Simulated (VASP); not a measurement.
Wanted: the native input for a VASP 6.6.1 run.

| Item | Value |
| --- | --- |
| Task | relaxation of cell and atoms |
| Functional | LDA |
| Potentials or basis | VASP PAW LDA potentials, release 64 (Bi_d, O) |
| Cutoff | 600 eV |
| k mesh | 8 × 8 × 8 |
| Occupations | fermi-dirac, width 0.05 eV |
| Spin | no spin polarisation |
| Ladder | gaps |
| Further INCAR settings | ALGO = Normal; EDIFF = 1e-07; IBRION = 2; EDIFFG = -0.005; NSW = 40; ISIF = 3 |

The structure of BiO lies in POSCAR:

```
BiO
1.0
    1.9998985427      1.1546419620      3.1223286876
   -1.9998985427      1.1546419620      3.1223286876
    0.0000000000     -2.3092839240      3.1223286876
Bi O
1 1
Direct
    0.0072720000      0.0072720000      0.0072720000
    0.2677280000      0.2677280000      0.2677280000
```

The cell comes from a database or a generator and needn't be the stable form of this composition.

The input as run:

INCAR

```
SYSTEM = BiO
  PREC = Accurate
  ENCUT = 600
  EDIFF = 1E-7
  ISMEAR = -1
  SIGMA = 0.05
  LREAL = .FALSE.
  LASPH = .TRUE.
  NELM = 60
  ALGO = Normal
  ISIF = 3
  LWAVE = .FALSE.
  LCHARG = .FALSE.
  GGA = CA
  IBRION = 2
  NSW = 40
  EDIFFG = -0.005
```

KPOINTS

```
Automatic mesh
0
G
  8 8 8
  0 0 0
```

Potentials or basis: VASP PAW LDA potentials, release 64 (Bi_d, O).

Run with:

```bash
$ cat potpaw_LDA.64/Bi_d/POTCAR potpaw_LDA.64/O/POTCAR > POTCAR
$ mpirun -np 1 vasp_std > vasp.out
```

It gave:

```yaml
Relaxed_volume: 20.34 Å³/atom
Relaxed_cell: a = 3.788 Å, b = 3.788 Å, c = 3.788 Å, α = 62.63°, β = 62.63°, γ = 62.63°
Space_group_after_relaxing_to_0.05_Å: R3m (No. 160)
Energy_gained_by_relaxing: 20.5 meV/atom
Ionic_steps: 21
Pressure_after_relaxing: 0.0 GPa
Band_gap_on_the_k_mesh: none (metal or under the smearing width)
```

Caveat: spin-orbit coupling is left out, which moves the levels of the heavy elements; an odd number of electrons without spin polarisation forces a metal; a magnetic or distorted state may lie lower.

Wall time 3.9 min on 1 thread of AMD EPYC 9R45 (Zen 5) (shared host), peak memory 0.18 GiB.
